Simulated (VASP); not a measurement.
TiPd, 2 atoms in the cell. The structure is tetragonal, space group P4/mmm (No. 123). Conventional cell: a = 2.914 Å, b = 2.914 Å, c = 3.788 Å, α = 90.00°, β = 90.00°, γ = 90.00°. Around Ti (site symmetry 4/mmm) lie 8 Pd at 2.80 Å and 4 Ti at 2.91 Å. Around Pd (site symmetry 4/mmm) lie 8 Ti at 2.80 Å and 4 Pd at 2.91 Å. 

| Property | Result |
| --- | --- |
| Program | VASP 6.6.1 |
| Task | single point |
| Functional | PBE |
| Potentials or basis | VASP PAW PBE potentials, release 64 (Ti_sv, Pd) |
| Cutoff | 520 eV |
| k mesh | 16 × 16 × 16 |
| Occupations | gaussian, width 0.15 eV |
| Spin | no spin polarisation |
| Dipole correction | no |
| Further INCAR settings | ALGO = Fast; EDIFF = 1e-06; NBANDS = 18 |

Potentials or basis: VASP PAW PBE potentials, release 64 (Ti_sv, Pd).

The run is started by

```sh
$ cat potpaw_PBE.64/Ti_sv/POTCAR potpaw_PBE.64/Pd/POTCAR > POTCAR
$ mpirun -np 1 vasp_std > vasp.out
```

Hardware: 1 thread of Intel(R) Xeon(R) Platinum 8559C (Emerald Rapids), on a shared host.

Problem. Estimate the wall time of this run.

Solution. Run time: 2.6 min on 1 thread of Intel(R) Xeon(R) Platinum 8559C (Emerald Rapids) (shared host), peak memory 0.35 GiB. Counts: scf iterations 23, k points 405.
